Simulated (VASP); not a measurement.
# RuBr6 (a cell with a defect) in VASP: notebook

Runs on RuBr6 (a cell with a defect). Level: PBE. Tasks: single point.

All numbers are computed with VASP 6.6.1; they aren't measurements. Logs are shortened: lines on timing, memory, paths and dates and some standing lists are left out, and cuts for length are marked.

## 1. Starting point

The cell holds a defect, 7 atoms: a = 6.514 Å, b = 6.514 Å, c = 5.884 Å, α = 90.00°, β = 90.00°, γ = 120.00°.

## 2. Single point, PBE

Contents of INCAR:

```
SYSTEM = RuBr6
PREC = Accurate ; ENCUT = 520
EDIFF = 1E-7 ; ISMEAR = -1
SIGMA = 0.1 ; LREAL = .FALSE.
LASPH = .TRUE. ; NELM = 60
ALGO = Fast ; ISIF = 2
LWAVE = .FALSE. ; LCHARG = .TRUE.
GGA = PE ; LELF = .TRUE.
LVHAR = .TRUE. ; NBANDS = 37
```

Contents of KPOINTS:

```
Automatic mesh
0
G
  3 3 3
  0 0 0
```

Contents of POSCAR:

```
RuBr6
1.0
    6.5136735600     -0.0000002900      0.0000000000
   -3.2568365300      5.6410069200      0.0000000000
    0.0000000000      0.0000000000      5.8844340000
Ru Br
1 6
Direct
   -0.0003468219     -0.0015036323      0.5010328946
    0.3673069948      0.3077415311      0.3193408236
   -0.0587817805      0.3077721775      0.6826471331
    0.7632089820     -0.0015640432      0.1696695043
    0.6320112979      0.6892468381      0.6827497768
    0.0580635202      0.6892058585      0.3194154272
    0.2361176681     -0.0014257971      0.8323867682
```

Potentials or basis: VASP PAW PBE potentials, release 64 (Ru_pv, Br).

Launch:

```sh
> cat potpaw_PBE.64/Ru_pv/POTCAR potpaw_PBE.64/Br/POTCAR > POTCAR
> mpirun -np 1 vasp_std > vasp.out
```

OUTCAR:

```text
SYSTEM = RuBr6
   PREC = Accurate
   ENCUT = 520
   EDIFF = 1E-7
   ISMEAR = -1
   LREAL = .FALSE.
   LASPH = .TRUE.
   NELM = 60
   ISIF = 2
   GGA = PE

 ion  position               nearest neighbor table
   1  1.000  0.998  0.501-   2 2.47   5 2.47   3 2.47   6 2.47   4 2.48   7 2.48
   2  0.367  0.308  0.319-   1 2.47
   3  0.941  0.308  0.683-   1 2.47
   4  0.763  0.998  0.170-   1 2.48
   5  0.632  0.689  0.683-   1 2.47
   6  0.058  0.689  0.319-   1 2.47
   7  0.236  0.999  0.832-   1 2.48

  LATTYP: Found a hexagonal cell.
 ALAT       =     6.5136735600
 C/A-ratio  =     0.9033971300

  Lattice vectors:

 A1 = (   6.5136735600,  -0.0000002900,   0.0000000000)
 A2 = (  -3.2568365300,   5.6410069200,   0.0000000000)
 A3 = (   0.0000000000,   0.0000000000,   5.8844340000)

Analysis of symmetry for initial positions (statically):
=====================================================================
 Subroutine PRICEL returns:
 Original cell was already a primitive cell.

 Routine SETGRP: Setting up the symmetry group for a
 hexagonal supercell.

 Subroutine GETGRP returns: Found  1 space group operations
 (whereof  1 operations were pure point group operations)
 out of a pool of 24 trial point group operations.

The static configuration has the point symmetry C_1 .

Analysis of symmetry for dynamics (positions and initial velocities):
=====================================================================
 Subroutine PRICEL returns:
 Original cell was already a primitive cell.

 Routine SETGRP: Setting up the symmetry group for a
 hexagonal supercell.

 Subroutine GETGRP returns: Found  1 space group operations
 (whereof  1 operations were pure point group operations)
 out of a pool of 24 trial point group operations.

The dynamic configuration has the point symmetry C_1 .

 Subroutine INISYM returns: Found  1 space group operations
 (whereof  1 operations are pure point group operations),
 and found     1 'primitive' translations

----------------------------------------------------------------------------------------

                                     Primitive cell

  volume of cell :     216.2157

  direct lattice vectors                    reciprocal lattice vectors
     6.513673560 -0.000000290  0.000000000     0.153523203  0.088636653  0.000000000
    -3.256836530  5.641006920  0.000000000     0.000000008  0.177273320  0.000000000
     0.000000000  0.000000000  5.884434000     0.000000000  0.000000000  0.169939879

  length of vectors
     6.513673560  6.513673561  5.884434000     0.177273320  0.177273320  0.169939879

  position of ions in fractional coordinates (direct lattice)
     0.999653178  0.998496368  0.501032895
     0.367306995  0.307741531  0.319340824
     0.941218220  0.307772177  0.682647133
     0.763208982  0.998435957  0.169669504
     0.632011298  0.689246838  0.682749777
     0.058063520  0.689205859  0.319415427
     0.236117668  0.998574203  0.832386768

  ion indices of the primitive-cell ions
   primitive index   ion index
                 1           1
                 2           2
                 3           3
                 4           4
                 5           5
                 6           6
                 7           7

----------------------------------------------------------------------------------------

 KPOINTS: Automatic mesh

Automatic generation of k-mesh.
 Grid dimensions read from file:
 generate k-points for:    3    3    3

 Generating k-lattice:

  Cartesian coordinates                     Fractional coordinates (reciprocal lattice)
     0.051174401  0.029545551  0.000000000     0.333333333  0.000000000  0.000000000
     0.000000003  0.059091107  0.000000000     0.000000000  0.333333333  0.000000000
     0.000000000  0.000000000  0.056646626     0.000000000  0.000000000  0.333333333

  Length of vectors
     0.059091107  0.059091107  0.056646626

  Shift w.r.t. Gamma in fractional coordinates (k-lattice)
     0.000000000  0.000000000  0.000000000

 Subroutine IBZKPT returns following result:
 ===========================================

 Found     14 irreducible k-points:

 Following reciprocal coordinates:
            Coordinates               Weight
  0.000000  0.000000  0.000000      1.000000
  0.333333  0.000000  0.000000      2.000000
 -0.000000  0.333333  0.000000      2.000000
 -0.333333  0.333333  0.000000      2.000000
  0.333333  0.333333  0.000000      2.000000
  0.000000  0.000000  0.333333      2.000000
  0.333333  0.000000  0.333333      2.000000
 -0.000000  0.333333  0.333333      2.000000
 -0.333333  0.333333  0.333333      2.000000
 -0.333333 -0.000000  0.333333      2.000000
  0.000000 -0.333333  0.333333      2.000000
  0.333333 -0.333333  0.333333      2.000000
  0.333333  0.333333  0.333333      2.000000
 -0.333333 -0.333333  0.333333      2.000000
   k-points           NKPTS =     14   k-points in BZ     NKDIM =     14   number of bands    NBANDS=     37
   number of dos      NEDOS =    301   number of ions     NIONS =      7
   total plane-waves  NPLWV = 110592
   dimension x,y,z NGX =    48 NGY =   48 NGZ =   48
   dimension x,y,z NGXF=    96 NGYF=   96 NGZF=   96
   ions per type =               1   6
   NGX,Y,Z   is equivalent  to a cutoff of  12.25, 12.25, 13.56 a.u.
   NGXF,Y,Z  is equivalent  to a cutoff of  24.50, 24.50, 27.12 a.u.
 SYSTEM =  RuBr6
   PREC   = accura    normal or accurate (medium, high low for compatibility)
   ISTART =      0    job   : 0-new  1-cont  2-samecut
   ICHARG =      2    charge: 1-file 2-atom 10-const
   ISPIN  =      1    spin polarized calculation?
   LNONCOLLINEAR =      F non collinear calculations
   LSORBIT =      F    spin-orbit coupling
   LASPH  =      T    aspherical Exc in radial PAW
   ENCUT  =  520.0 eV  38.22 Ry    6.18 a.u.  12.11 12.11 10.94*2*pi/ulx,y,z
   NELM   =     60;   NELMIN=  2; NELMDL= -5     # of ELM steps
   EDIFF  = 0.1E-06   stopping-criterion for ELM
   LREAL  =      F    real-space projection
   EDIFFG = 0.1E-05   stopping-criterion for IOM
   NSW    =      0    number of steps for IOM
   IBRION =     -1    ionic relax: 0-MD 1-quasi-New 2-CG
   NFREE  =      0    steps in history (QN), initial steepest desc. (CG)
   ISIF   =      2    stress and relaxation
   ISYM   =      2    0-nonsym 1-usesym 2-fastsym
   POTIM  = 0.5000    time-step for ionic-motion
   TEBEG  =    0.0;   TEEND  =   0.0 temperature during run
   PSTRESS=    0.0 pullay stress
   NELECT =      56.0000    total number of electrons
   NUPDOWN=      -1.0000    fix difference up-down
   EMIN   =  10.00;   EMAX   =-10.00  energy-range for DOS
   EFERMI =   0.00;   METHOD = LEGACY
   ISMEAR =    -1;   SIGMA  =   0.10  broadening in eV -4-tet -1-fermi 0-gaus
   EFERMI_NEDOS =   21; number of points for ismear=-14 and -15
   IALGO  =     68    algorithm
   IMIX   =      4    mixing-type and parameters
     AMIX     =   0.40;   BMIX     =  1.00
     AMIX_MAG =   1.60;   BMIX_MAG =  1.00
  volume/ion in A,a.u.               =      30.89       208.44
  Fermi-wavevector in a.u.,A,eV,Ry     =   1.043538  1.972001 14.816367  1.088972
  Thomas-Fermi vector in A             =   2.178252
   LORBIT       =      0    0 simple, 1 ext, 2 COOP (PROOUT), +10 PAW based schemes
   GGA     = PE    functional components
   LHFCALC =     F    Hartree Fock is set to
   AEXX    =    0.0000 exact exchange contribution
   IVDW    =     0    specifies the selected vdW correction
   LEPSILON=     F    determine dielectric tensor
   LRPA    =     F    only Hartree local field effects (RPA)
 non-spin polarized calculation
 RMM-DIIS sequential band-by-band and
  energy-cutoff  :      520.00
  volume of cell :      216.22
 maximum number of plane-waves:      5838
   NGX = 25   NGY = 25   NGZ = 21

 number of electron      55.9999997 magnetization

 Free energy of the ion-electron system (eV)
  ---------------------------------------------------
  ext. energy  EPLUGINS =         0.00000000
  ---------------------------------------------------
  free energy    TOTEN  =       -19.84378971 eV

  energy without entropy =      -19.56527855  energy(sigma->0) =      -19.70453413

 E-fermi :   0.6669     XC(G=0):  -8.3140

 val. band max:        0.6430181141   @ k =  -0.3333  -0.3333   0.3333
 cond. band min:       0.6686237524   @ k =   0.3333   0.0000   0.0000
 fundamental gap:      0.0256056383
 Fermi energy:         0.6668556348

 k-point     1 :       0.0000    0.0000    0.0000
  band No.  band energies     occupation
      1     -42.3249      2.00000
      2     -42.3209      2.00000
      3     -42.2661      2.00000
      4     -14.3234      2.00000
      5     -13.6015      2.00000
      6     -13.3555      2.00000
[... 29 lines left out ...]
     36       8.4607      0.00000
     37       9.9085      0.00000

 k-point     2 :       0.3333    0.0000    0.0000
  band No.  band energies     occupation
      1     -42.3249      2.00000
      2     -42.3209      2.00000
      3     -42.2661      2.00000
      4     -14.1799      2.00000
      5     -13.7006      2.00000
      6     -13.4088      2.00000
[... 29 lines left out ...]
     36       9.0353      0.00000
     37       9.2100      0.00000

 k-point     3 :      -0.0000    0.3333    0.0000
  band No.  band energies     occupation
      1     -42.3249      2.00000
      2     -42.3209      2.00000
      3     -42.2661      2.00000
      4     -14.1085      2.00000
      5     -13.6673      2.00000
      6     -13.5934      2.00000
[... 29 lines left out ...]
     36       8.8954      0.00000
     37       9.2338      0.00000
[... 361 lines left out ...]
 k-point    13 :       0.3333    0.3333    0.3333
  band No.  band energies     occupation
      1     -42.3249      2.00000
      2     -42.3209      2.00000
      3     -42.2661      2.00000
      4     -13.9133      2.00000
      5     -13.7288      2.00000
      6     -13.4748      2.00000
[... 29 lines left out ...]
     36       8.3902      0.00000
     37       8.8129      0.00000

 k-point    14 :      -0.3333   -0.3333    0.3333
  band No.  band energies     occupation
      1     -42.3249      2.00000
      2     -42.3209      2.00000
      3     -42.2661      2.00000
      4     -13.8543      2.00000
      5     -13.7353      2.00000
      6     -13.6285      2.00000
[... 29 lines left out ...]
     36       8.5711      0.00000
     37       8.6762      0.00000

------------------------ aborting loop because EDIFF is reached ----------------------------------------

  FORCE on cell =-STRESS in cart. coord.  units (eV):
  Direction    XX          YY          ZZ          XY          YZ          ZX
  --------------------------------------------------------------------------------------
  -------------------------------------------------------------------------------------
  Total       -0.0580507     -1.3423166     -0.8176957      0.0019551     -0.0012374     -0.4748866
  in kB       -0.4301609     -9.9466822     -6.0591959      0.0144871     -0.0091691     -3.5189510
  external PRESSURE =      -5.4786797 kB  Pullay stress =       0.0000000 kB

 VOLUME and BASIS-vectors are now :
 -----------------------------------------------------------------------------
  energy-cutoff  :      520.00
  volume of cell :      216.22
      direct lattice vectors                 reciprocal lattice vectors
     6.513673560 -0.000000290  0.000000000     0.153523203  0.088636653  0.000000000
    -3.256836530  5.641006920  0.000000000     0.000000008  0.177273320  0.000000000
     0.000000000  0.000000000  5.884434000     0.000000000  0.000000000  0.169939879

 POSITION                                       TOTAL-FORCE (eV/Angst)
 -----------------------------------------------------------------------------------
      3.25948      5.63252      2.94830         0.000161     -0.000394      0.000262
      1.39025      1.73597      1.87914         0.001442      0.001150     -0.001290
      5.12842      1.73614      4.01699        -0.000990      0.000231      0.001742
      1.71955      5.63218      0.99841        -0.000647     -0.000052     -0.001629
      1.87195      3.88805      4.01760        -0.001627     -0.000813      0.001035
     -1.86642      3.88782      1.87958         0.001138      0.000069     -0.001813
     -1.71420      5.63296      4.89812         0.000522     -0.000190      0.001692
 -----------------------------------------------------------------------------------
    total drift:                               -0.000042     -0.000282      0.000230

  FREE ENERGIE OF THE ION-ELECTRON SYSTEM (eV)
  ---------------------------------------------------
  free  energy   TOTEN  =       -19.8437897114 eV

  energy  without entropy=      -19.5652785542  energy(sigma->0) =      -19.70453413
```

It took 3.8 min on 1 thread of Intel Xeon Platinum 8259CL at 2.50GHz (Skylake/Cascade Lake), shared host; peak memory 0.37 GiB.

Results:

```yaml
Free_energy: -19.8438 eV
Pressure: -0.5 GPa
Band_gap_on_the_k_mesh: none (metal or under the smearing width)
```

Forces in eV/Å, atoms in the order of the input:
```
Ru   0.000  0.000  0.000
Br   0.001  0.001 -0.001
Br  -0.001  0.000  0.002
Br  -0.001  0.000 -0.002
Br  -0.002 -0.001  0.001
Br   0.001  0.000 -0.002
Br   0.001  0.000  0.002
```

Caveat: the k mesh is coarse (spacing up to 0.37 Å⁻¹), so the values aren't converged.

## 3. Single point, PBE

Contents of INCAR:

```
SYSTEM = RuBr6
PREC = Accurate
ENCUT = 520
EDIFF = 1E-7
ISMEAR = -1
SIGMA = 0.1
LREAL = .FALSE.
LASPH = .TRUE.
NELM = 60
ALGO = Normal
ISIF = 2
LWAVE = .FALSE.
LCHARG = .TRUE.
GGA = PE
LELF = .TRUE.
LVHAR = .TRUE.
NBANDS = 37
```

Contents of KPOINTS:

```
regular mesh
0
G
  3 3 3
  0 0 0
```

Contents of POSCAR:

```
RuBr6
1.0
    6.5136735600     -0.0000002900      0.0000000000
   -3.2568365300      5.6410069200      0.0000000000
    0.0000000000      0.0000000000      5.8844340000
Ru Br
1 6
Direct
   -0.0057649269     -0.0025401496      0.6648897753
    0.3357147189      0.2525754919      0.3964311606
   -0.0902286594      0.3236048102      0.6278179006
    0.8103812708      0.0042615149      0.0475799372
    0.5840928781      0.6874696706      0.6142283183
    0.0733485264      0.7391689251      0.3870929643
    0.2896310313     -0.0157312191      0.8940754540
```

Potentials or basis: VASP PAW PBE potentials, release 64 (Ru_pv, Br).

Launch:

```sh
> cat potpaw_PBE.64/Ru_pv/POTCAR potpaw_PBE.64/Br/POTCAR > POTCAR
> mpirun -np 1 vasp_std > vasp.out
```

Wall time 3.6 min (1 thread of Intel Xeon Platinum 8259CL at 2.50GHz (Skylake/Cascade Lake), shared host); peak memory 0.36 GiB.

Results (log left out):

* Free energy: -18.6294 eV
* Pressure: 1.9 GPa
* Largest force: 0.503 eV/Å
* Band gap on the k mesh: none (metal or under the smearing width)

Forces on the atoms (eV/Å):
```
Ru   0.367 -0.025 -0.344
Br  -0.277 -0.056  0.220
Br  -0.097 -0.133 -0.028
Br   0.210  0.004 -0.229
Br  -0.107  0.154 -0.005
Br  -0.291  0.059  0.248
Br   0.195 -0.003  0.138
```

Stress tensor (GPa, compression positive):
```
 1.30  0.08  1.91
 0.08  2.77 -0.12
 1.91 -0.12  1.68
```

Levels at points of the mesh, in eV from the Fermi level:
| k point | band 26 | band 27 | band 28 | band 29 | band 30 | band 31 |
| --- | --- | --- | --- | --- | --- | --- |
| (0.00, 0.00, 0.00) | -0.69 | -0.59 | -0.45 | 0.47 | 0.55 | 1.50 |

Caveat: the k mesh is coarse (spacing up to 0.37 Å⁻¹), so the values aren't converged.

## 4. Single point, PBE

Contents of INCAR:

```
SYSTEM = RuBr6
PREC     = Accurate       ! precision mode
ENCUT    = 520            ! plane-wave cutoff, eV
EDIFF    = 1E-6           ! SCF threshold, eV
ISMEAR   = -1             ! smearing method
SIGMA    = 0.1            ! smearing width, eV
LREAL    = .False.        ! projectors in reciprocal space
LASPH    = .True.         ! aspherical terms in the spheres
NELM     = 60             ! most SCF steps
ALGO     = Normal         ! electronic algorithm
ISIF     = 2              ! what is computed and relaxed
LWAVE    = .False.        ! write WAVECAR
LCHARG   = .False.        ! write CHGCAR
GGA      = PE             ! functional
NBANDS   = 37             ! bands
```

Contents of KPOINTS:

```
Automatic mesh
0
Gamma
  3 3 3
  0 0 0
```

Contents of POSCAR:

```
RuBr6
1.0
    6.5136735600     -0.0000002900      0.0000000000
   -3.2568365300      5.6410069200      0.0000000000
    0.0000000000      0.0000000000      5.8844340000
Ru Br
1 6
Direct
   -0.1101338383      0.0019289053      0.7871601585
    0.4203013874      0.2610711426      0.3417154479
   -0.0391230101      0.3671862166      0.6509883533
    0.7478036667      0.0019156539      0.1474185962
    0.5958589576      0.6395874396      0.6424532929
    0.1517548058      0.7255575294      0.3253645125
    0.2303072349     -0.0091017320      0.8618888410
```

Launch:

```sh
> cat potpaw_PBE.64/Ru_pv/POTCAR potpaw_PBE.64/Br/POTCAR > POTCAR
> mpirun -np 1 vasp_std > vasp.out
```

Run time: 2.7 min. Hardware: 1 thread of Intel Xeon Platinum 8259CL at 2.50GHz (Skylake/Cascade Lake), shared host; peak memory 0.36 GiB.

It converged, with:

| Quantity | Value |
| --- | --- |
| Free energy | -18.2539 eV |
| Pressure | 2.4 GPa |
| Largest force | 0.058 eV/Å |
| Band gap on the k mesh | none (metal or under the smearing width) |

Forces on the atoms (eV/Å):
```
Ru  -0.021 -0.007  0.053
Br   0.004  0.040  0.004
Br   0.000  0.013 -0.008
Br   0.009 -0.001 -0.008
Br   0.000  0.001 -0.011
Br  -0.004 -0.043 -0.006
Br   0.012 -0.004 -0.024
```

Stress tensor (GPa, compression positive):
```
 2.30 -0.02  0.00
-0.02  1.62 -0.03
 0.00 -0.03  3.22
```

Levels at points of the mesh, in eV from the Fermi level:
```tsv
k point	band 24	band 25	band 26	band 27	band 28	band 29	band 30	band 31	band 32	band 33
(0.00, 0.00, 0.00)	-1.38	-1.15	-0.74	-0.26	-0.04	0.16	0.74	1.31	1.41	4.76
```

Caveat: the k mesh is coarse (spacing up to 0.37 Å⁻¹), so the values aren't converged.
